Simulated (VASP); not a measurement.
# LiMg3 (Fm-3m) in VASP: single point with PBEsol

Aim: the single point of LiMg3 with PBEsol.

Everything below comes from runs of VASP 6.6.1. Logs are shortened: lines on timing, memory, paths and dates and some standing lists are left out, and cuts for length are marked.

## (1) The cell of the first run

Symmetry: Fm-3m, No. 225, cubic system. The conventional cell has a = 6.988 Å, b = 6.988 Å, c = 6.988 Å, α = 90.00°, β = 90.00°, γ = 90.00°. Li (site symmetry m-3m) has 14 Mg at 3.03 to 3.49 Å within 4.0 Å. Within 4.0 Å of Mg (site symmetry m-3m) lie 8 Mg at 3.03 Å and 6 Li at 3.49 Å. Mg (site symmetry -43m) has 4 Li at 3.03 Å and 10 Mg at 3.03 to 3.49 Å within 4.0 Å.

## (2) Single point, PBEsol

INCAR reads:

```
SYSTEM = LiMg3
PREC     = Accurate       ! precision mode
ENCUT    = 750            ! plane-wave cutoff, eV
EDIFF    = 1E-6           ! SCF threshold, eV
ISMEAR   = -1             ! smearing method
SIGMA    = 0.1            ! smearing width, eV
LREAL    = .FALSE.        ! projectors in reciprocal space
LASPH    = .TRUE.         ! aspherical terms in the spheres
NELM     = 120            ! most SCF steps
ALGO     = Normal         ! electronic algorithm
ISIF     = 2              ! what is computed and relaxed
LWAVE    = .FALSE.        ! write WAVECAR
LCHARG   = .FALSE.        ! write CHGCAR
GGA      = PS             ! functional
NBANDS   = 12             ! bands
GGA_COMPAT= .FALSE.
```

KPOINTS reads:

```
regular mesh
0
G
  5 5 5
  0 0 0
```

POSCAR reads:

```
LiMg3
1.0
    0.0000000000      3.4941062699      3.4941062699
    3.4941062699      0.0000000000      3.4941062699
    3.4941062699      3.4941062699      0.0000000000
Li Mg
1 3
Direct
    0.5000000000      0.5000000000      0.5000000000
    0.0000000000      0.0000000000      0.0000000000
    0.2500000000      0.2500000000      0.2500000000
    0.7500000000      0.7500000000      0.7500000000
```

Potentials or basis: VASP PAW PBE potentials, release 64 (Li_sv, Mg).

The run is started by

```
$ cat potpaw_PBE.64/Li_sv/POTCAR potpaw_PBE.64/Mg/POTCAR > POTCAR
$ mpirun -np 1 vasp_std > vasp.out
```

OUTCAR:

```text
SYSTEM = LiMg3
   PREC = Accurate
   ENCUT = 750
   EDIFF = 1E-6
   ISMEAR = -1
   LREAL = .FALSE.
   LASPH = .TRUE.
   NELM = 120
   ISIF = 2
   GGA = PS

 ion  position               nearest neighbor table
   1  0.500  0.500  0.500-   3 3.03   3 3.03   3 3.03   3 3.03   4 3.03   4 3.03   4 3.03   4 3.03

   2  0.000  0.000  0.000-   4 3.03   4 3.03   4 3.03   3 3.03   4 3.03   3 3.03   3 3.03   3 3.03

   3  0.250  0.250  0.250-   2 3.03   2 3.03   2 3.03   1 3.03   2 3.03   1 3.03   1 3.03   1 3.03
                             4 3.49   4 3.49   4 3.49   4 3.49   4 3.49   4 3.49
   4  0.750  0.750  0.750-   1 3.03   1 3.03   1 3.03   1 3.03   2 3.03   2 3.03   2 3.03   2 3.03
                             3 3.49   3 3.49   3 3.49   3 3.49   3 3.49   3 3.49

  LATTYP: Found a face centered cubic cell.
 ALAT       =     6.9882125398

  Lattice vectors:

 A1 = (   0.0000000000,   3.4941062699,   3.4941062699)
 A2 = (   3.4941062699,   0.0000000000,   3.4941062699)
 A3 = (   3.4941062699,   3.4941062699,   0.0000000000)

Analysis of symmetry for initial positions (statically):
=====================================================================
 Subroutine PRICEL returns:
 Original cell was already a primitive cell.

 Routine SETGRP: Setting up the symmetry group for a
 face centered cubic supercell.

 Subroutine GETGRP returns: Found 48 space group operations
 (whereof 48 operations were pure point group operations)
 out of a pool of 48 trial point group operations.

The static configuration has the point symmetry O_h .

Analysis of symmetry for dynamics (positions and initial velocities):
=====================================================================
 Subroutine PRICEL returns:
 Original cell was already a primitive cell.

 Routine SETGRP: Setting up the symmetry group for a
 face centered cubic supercell.

 Subroutine GETGRP returns: Found 48 space group operations
 (whereof 48 operations were pure point group operations)
 out of a pool of 48 trial point group operations.

The dynamic configuration has the point symmetry O_h .

 Subroutine INISYM returns: Found 48 space group operations
 (whereof 48 operations are pure point group operations),
 and found     1 'primitive' translations

----------------------------------------------------------------------------------------

                                     Primitive cell

  volume of cell :      85.3175

  direct lattice vectors                    reciprocal lattice vectors
     0.000000000  3.494106270  3.494106270    -0.143098109  0.143098109  0.143098109
     3.494106270  0.000000000  3.494106270     0.143098109 -0.143098109  0.143098109
     3.494106270  3.494106270  0.000000000     0.143098109  0.143098109 -0.143098109

  length of vectors
     4.941412475  4.941412475  4.941412475     0.247853195  0.247853195  0.247853195

  position of ions in fractional coordinates (direct lattice)
     0.500000000  0.500000000  0.500000000
     0.000000000  0.000000000  0.000000000
     0.250000000  0.250000000  0.250000000
     0.750000000  0.750000000  0.750000000

  ion indices of the primitive-cell ions
   primitive index   ion index
                 1           1
                 2           2
                 3           3
                 4           4

----------------------------------------------------------------------------------------

 KPOINTS: regular mesh

Automatic generation of k-mesh.
 Grid dimensions read from file:
 generate k-points for:    5    5    5

 Generating k-lattice:

  Cartesian coordinates                     Fractional coordinates (reciprocal lattice)
    -0.028619622  0.028619622  0.028619622     0.200000000  0.000000000  0.000000000
     0.028619622 -0.028619622  0.028619622     0.000000000  0.200000000  0.000000000
     0.028619622  0.028619622 -0.028619622     0.000000000  0.000000000  0.200000000

  Length of vectors
     0.049570639  0.049570639  0.049570639

  Shift w.r.t. Gamma in fractional coordinates (k-lattice)
     0.000000000  0.000000000  0.000000000

 Subroutine IBZKPT returns following result:
 ===========================================

 Found     10 irreducible k-points:

 Following reciprocal coordinates:
            Coordinates               Weight
  0.000000  0.000000  0.000000      1.000000
  0.200000  0.000000  0.000000      8.000000
  0.400000  0.000000  0.000000      8.000000
  0.200000  0.200000  0.000000      6.000000
  0.400000  0.200000  0.000000     24.000000
 -0.400000  0.200000  0.000000     24.000000
 -0.200000  0.200000  0.000000     12.000000
  0.400000  0.400000  0.000000      6.000000
 -0.400000  0.400000  0.000000     12.000000
 -0.400000  0.400000  0.200000     24.000000
   k-points           NKPTS =     10   k-points in BZ     NKDIM =     10   number of bands    NBANDS=     12
   number of dos      NEDOS =    301   number of ions     NIONS =      4
   total plane-waves  NPLWV = 110592
   dimension x,y,z NGX =    48 NGY =   48 NGZ =   48
   dimension x,y,z NGXF=    96 NGYF=   96 NGZF=   96
   ions per type =               1   3
   NGX,Y,Z   is equivalent  to a cutoff of  16.15, 16.15, 16.15 a.u.
   NGXF,Y,Z  is equivalent  to a cutoff of  32.30, 32.30, 32.30 a.u.
 SYSTEM =  LiMg3
   PREC   = accura    normal or accurate (medium, high low for compatibility)
   ISTART =      0    job   : 0-new  1-cont  2-samecut
   ICHARG =      2    charge: 1-file 2-atom 10-const
   ISPIN  =      1    spin polarized calculation?
   LNONCOLLINEAR =      F non collinear calculations
   LSORBIT =      F    spin-orbit coupling
   LASPH  =      T    aspherical Exc in radial PAW
   ENCUT  =  750.0 eV  55.12 Ry    7.42 a.u.  11.03 11.03 11.03*2*pi/ulx,y,z
   NELM   =    120;   NELMIN=  2; NELMDL= -5     # of ELM steps
   EDIFF  = 0.1E-05   stopping-criterion for ELM
   LREAL  =      F    real-space projection
   EDIFFG = 0.1E-04   stopping-criterion for IOM
   NSW    =      0    number of steps for IOM
   IBRION =     -1    ionic relax: 0-MD 1-quasi-New 2-CG
   NFREE  =      0    steps in history (QN), initial steepest desc. (CG)
   ISIF   =      2    stress and relaxation
   ISYM   =      2    0-nonsym 1-usesym 2-fastsym
   POTIM  = 0.5000    time-step for ionic-motion
   TEBEG  =    0.0;   TEEND  =   0.0 temperature during run
   PSTRESS=    0.0 pullay stress
   NELECT =       9.0000    total number of electrons
   NUPDOWN=      -1.0000    fix difference up-down
   EMIN   =  10.00;   EMAX   =-10.00  energy-range for DOS
   EFERMI =   0.00;   METHOD = LEGACY
   ISMEAR =    -1;   SIGMA  =   0.10  broadening in eV -4-tet -1-fermi 0-gaus
   EFERMI_NEDOS =   21; number of points for ismear=-14 and -15
   IALGO  =     38    algorithm
   IMIX   =      4    mixing-type and parameters
     AMIX     =   0.40;   BMIX     =  1.00
     AMIX_MAG =   1.60;   BMIX_MAG =  1.00
  volume/ion in A,a.u.               =      21.33       143.94
  Fermi-wavevector in a.u.,A,eV,Ry     =   0.773528  1.461757  8.140993  0.598346
  Thomas-Fermi vector in A             =   1.875392
   LORBIT       =      0    0 simple, 1 ext, 2 COOP (PROOUT), +10 PAW based schemes
   GGA     = PS    functional components
   LHFCALC =     F    Hartree Fock is set to
   AEXX    =    0.0000 exact exchange contribution
   IVDW    =     0    specifies the selected vdW correction
   LEPSILON=     F    determine dielectric tensor
   LRPA    =     F    only Hartree local field effects (RPA)
 non-spin polarized calculation
  energy-cutoff  :      750.00
  volume of cell :       85.32
 maximum number of plane-waves:      3997
 NGX is ok and might be reduce to    48
   NGX = 23   NGY = 23   NGZ = 23

 number of electron       8.9999999 magnetization

 Free energy of the ion-electron system (eV)
  ---------------------------------------------------
  ext. energy  EPLUGINS =         0.00000000
  ---------------------------------------------------
  free energy    TOTEN  =        -7.26602739 eV

  energy without entropy =       -7.21643940  energy(sigma->0) =       -7.24123340

 E-fermi :   2.2678     XC(G=0):  -8.3441

 val. band max:        2.2315709817   @ k =  -0.4000   0.2000   0.0000
 cond. band min:       2.6322272172   @ k =  -0.4000   0.4000   0.0000
 fundamental gap:      0.4006562355
 Fermi energy:         2.2678380383

 k-point     1 :       0.0000    0.0000    0.0000
  band No.  band energies     occupation
      1     -43.5016      2.00000
      2      -4.1247      2.00000
      3       4.0076      0.00000
      4       4.0076      0.00000
      5       4.0076      0.00000
      6       4.0988      0.00000
      7       4.0988      0.00000
      8       4.0988      0.00000
      9       6.0846      0.00000
     10       6.7589      0.00000
     11       6.7589      0.00000
     12       6.7589      0.00000

 k-point     2 :       0.2000    0.0000    0.0000
  band No.  band energies     occupation
      1     -43.5016      2.00000
      2      -3.7777      2.00000
      3       1.4026      1.99965
      4       3.2546      0.00010
      5       3.2546      0.00010
      6       4.7745      0.00000
      7       4.9684      0.00000
      8       4.9684      0.00000
      9       5.5556      0.00000
     10       5.5556      0.00000
     11       6.2780      0.00000
     12       7.8105      0.00000

 k-point     3 :       0.4000    0.0000    0.0000
  band No.  band energies     occupation
      1     -43.5015      2.00000
      2      -2.7677      2.00000
      3      -0.9078      2.00000
      4       3.1403      0.00033
      5       3.1403      0.00033
      6       3.7221      0.00000
      7       3.7221      0.00000
      8       4.5310      0.00000
      9       5.9690      0.00000
     10       7.6976      0.00000
     11       7.6976      0.00000
     12       9.6464      0.00000
[... 76 lines left out ...]
 k-point     9 :      -0.4000    0.4000    0.0000
  band No.  band energies     occupation
      1     -43.5015      2.00000
      2      -1.2189      2.00000
      3      -0.9921      2.00000
      4      -0.1714      2.00000
      5       1.4331      1.99953
      6       2.6322      0.05097
      7       4.4244      0.00000
      8       7.6929      0.00000
      9       7.7070      0.00000
     10       8.5246      0.00000
     11       8.6593      0.00000
     12      10.2402      0.00000

 k-point    10 :      -0.4000    0.4000    0.2000
  band No.  band energies     occupation
      1     -43.5015      2.00000
      2      -1.8590      2.00000
      3      -0.2625      2.00000
      4      -0.0157      2.00000
      5       0.8110      2.00000
      6       4.4900      0.00000
      7       4.7421      0.00000
      8       5.3003      0.00000
      9       7.4217      0.00000
     10       8.7809      0.00000
     11       9.1680      0.00000
     12       9.1820      0.00000

------------------------ aborting loop because EDIFF is reached ----------------------------------------

  FORCE on cell =-STRESS in cart. coord.  units (eV):
  Direction    XX          YY          ZZ          XY          YZ          ZX
  --------------------------------------------------------------------------------------
  -------------------------------------------------------------------------------------
  Total       -0.0334346     -0.0334346     -0.0334346      0.0000000      0.0000000      0.0000000
  in kB       -0.6278671     -0.6278671     -0.6278671      0.0000000      0.0000000      0.0000000
  external PRESSURE =      -0.6278671 kB  Pullay stress =       0.0000000 kB

 VOLUME and BASIS-vectors are now :
 -----------------------------------------------------------------------------
  energy-cutoff  :      750.00
  volume of cell :       85.32
      direct lattice vectors                 reciprocal lattice vectors
     0.000000000  3.494106270  3.494106270    -0.143098109  0.143098109  0.143098109
     3.494106270  0.000000000  3.494106270     0.143098109 -0.143098109  0.143098109
     3.494106270  3.494106270  0.000000000     0.143098109  0.143098109 -0.143098109

 POSITION                                       TOTAL-FORCE (eV/Angst)
 -----------------------------------------------------------------------------------
      3.49411      3.49411      3.49411         0.000000      0.000000     -0.000000
      0.00000      0.00000      0.00000         0.000000      0.000000     -0.000000
      1.74705      1.74705      1.74705        -0.000000     -0.000000     -0.000000
      5.24116      5.24116      5.24116         0.000000      0.000000      0.000000
 -----------------------------------------------------------------------------------
    total drift:                               -0.000000     -0.000000     -0.000000

  FREE ENERGIE OF THE ION-ELECTRON SYSTEM (eV)
  ---------------------------------------------------
  free  energy   TOTEN  =        -7.2660273934 eV

  energy  without entropy=       -7.2164394008  energy(sigma->0) =       -7.24123340
```

Wall time 31 s (1 thread of Intel Xeon (Emerald Rapids), shared host); peak memory 0.31 GiB.

What came out:

```
Free energy            : -7.2660 eV
Pressure               : -0.1 GPa
Band gap on the k mesh : zero (an odd number of electrons rules out a gap without spin polarisation)
```

Levels at points of the mesh, in eV from the Fermi level:
| k point | band 1 | band 2 | band 3 | band 4 | band 5 | band 6 | band 7 | band 8 | band 9 |
| --- | --- | --- | --- | --- | --- | --- | --- | --- | --- |
| (0.00, 0.00, 0.00) | -45.77 | -6.39 | 1.74 | 1.74 | 1.74 | 1.83 | 1.83 | 1.83 | 3.82 |

Caveat: the PAW data sets were made with another functional, which shifts forces and pressure a little.

The gap in the log of VASP goes by the Fermi energy; the results here count the filled bands.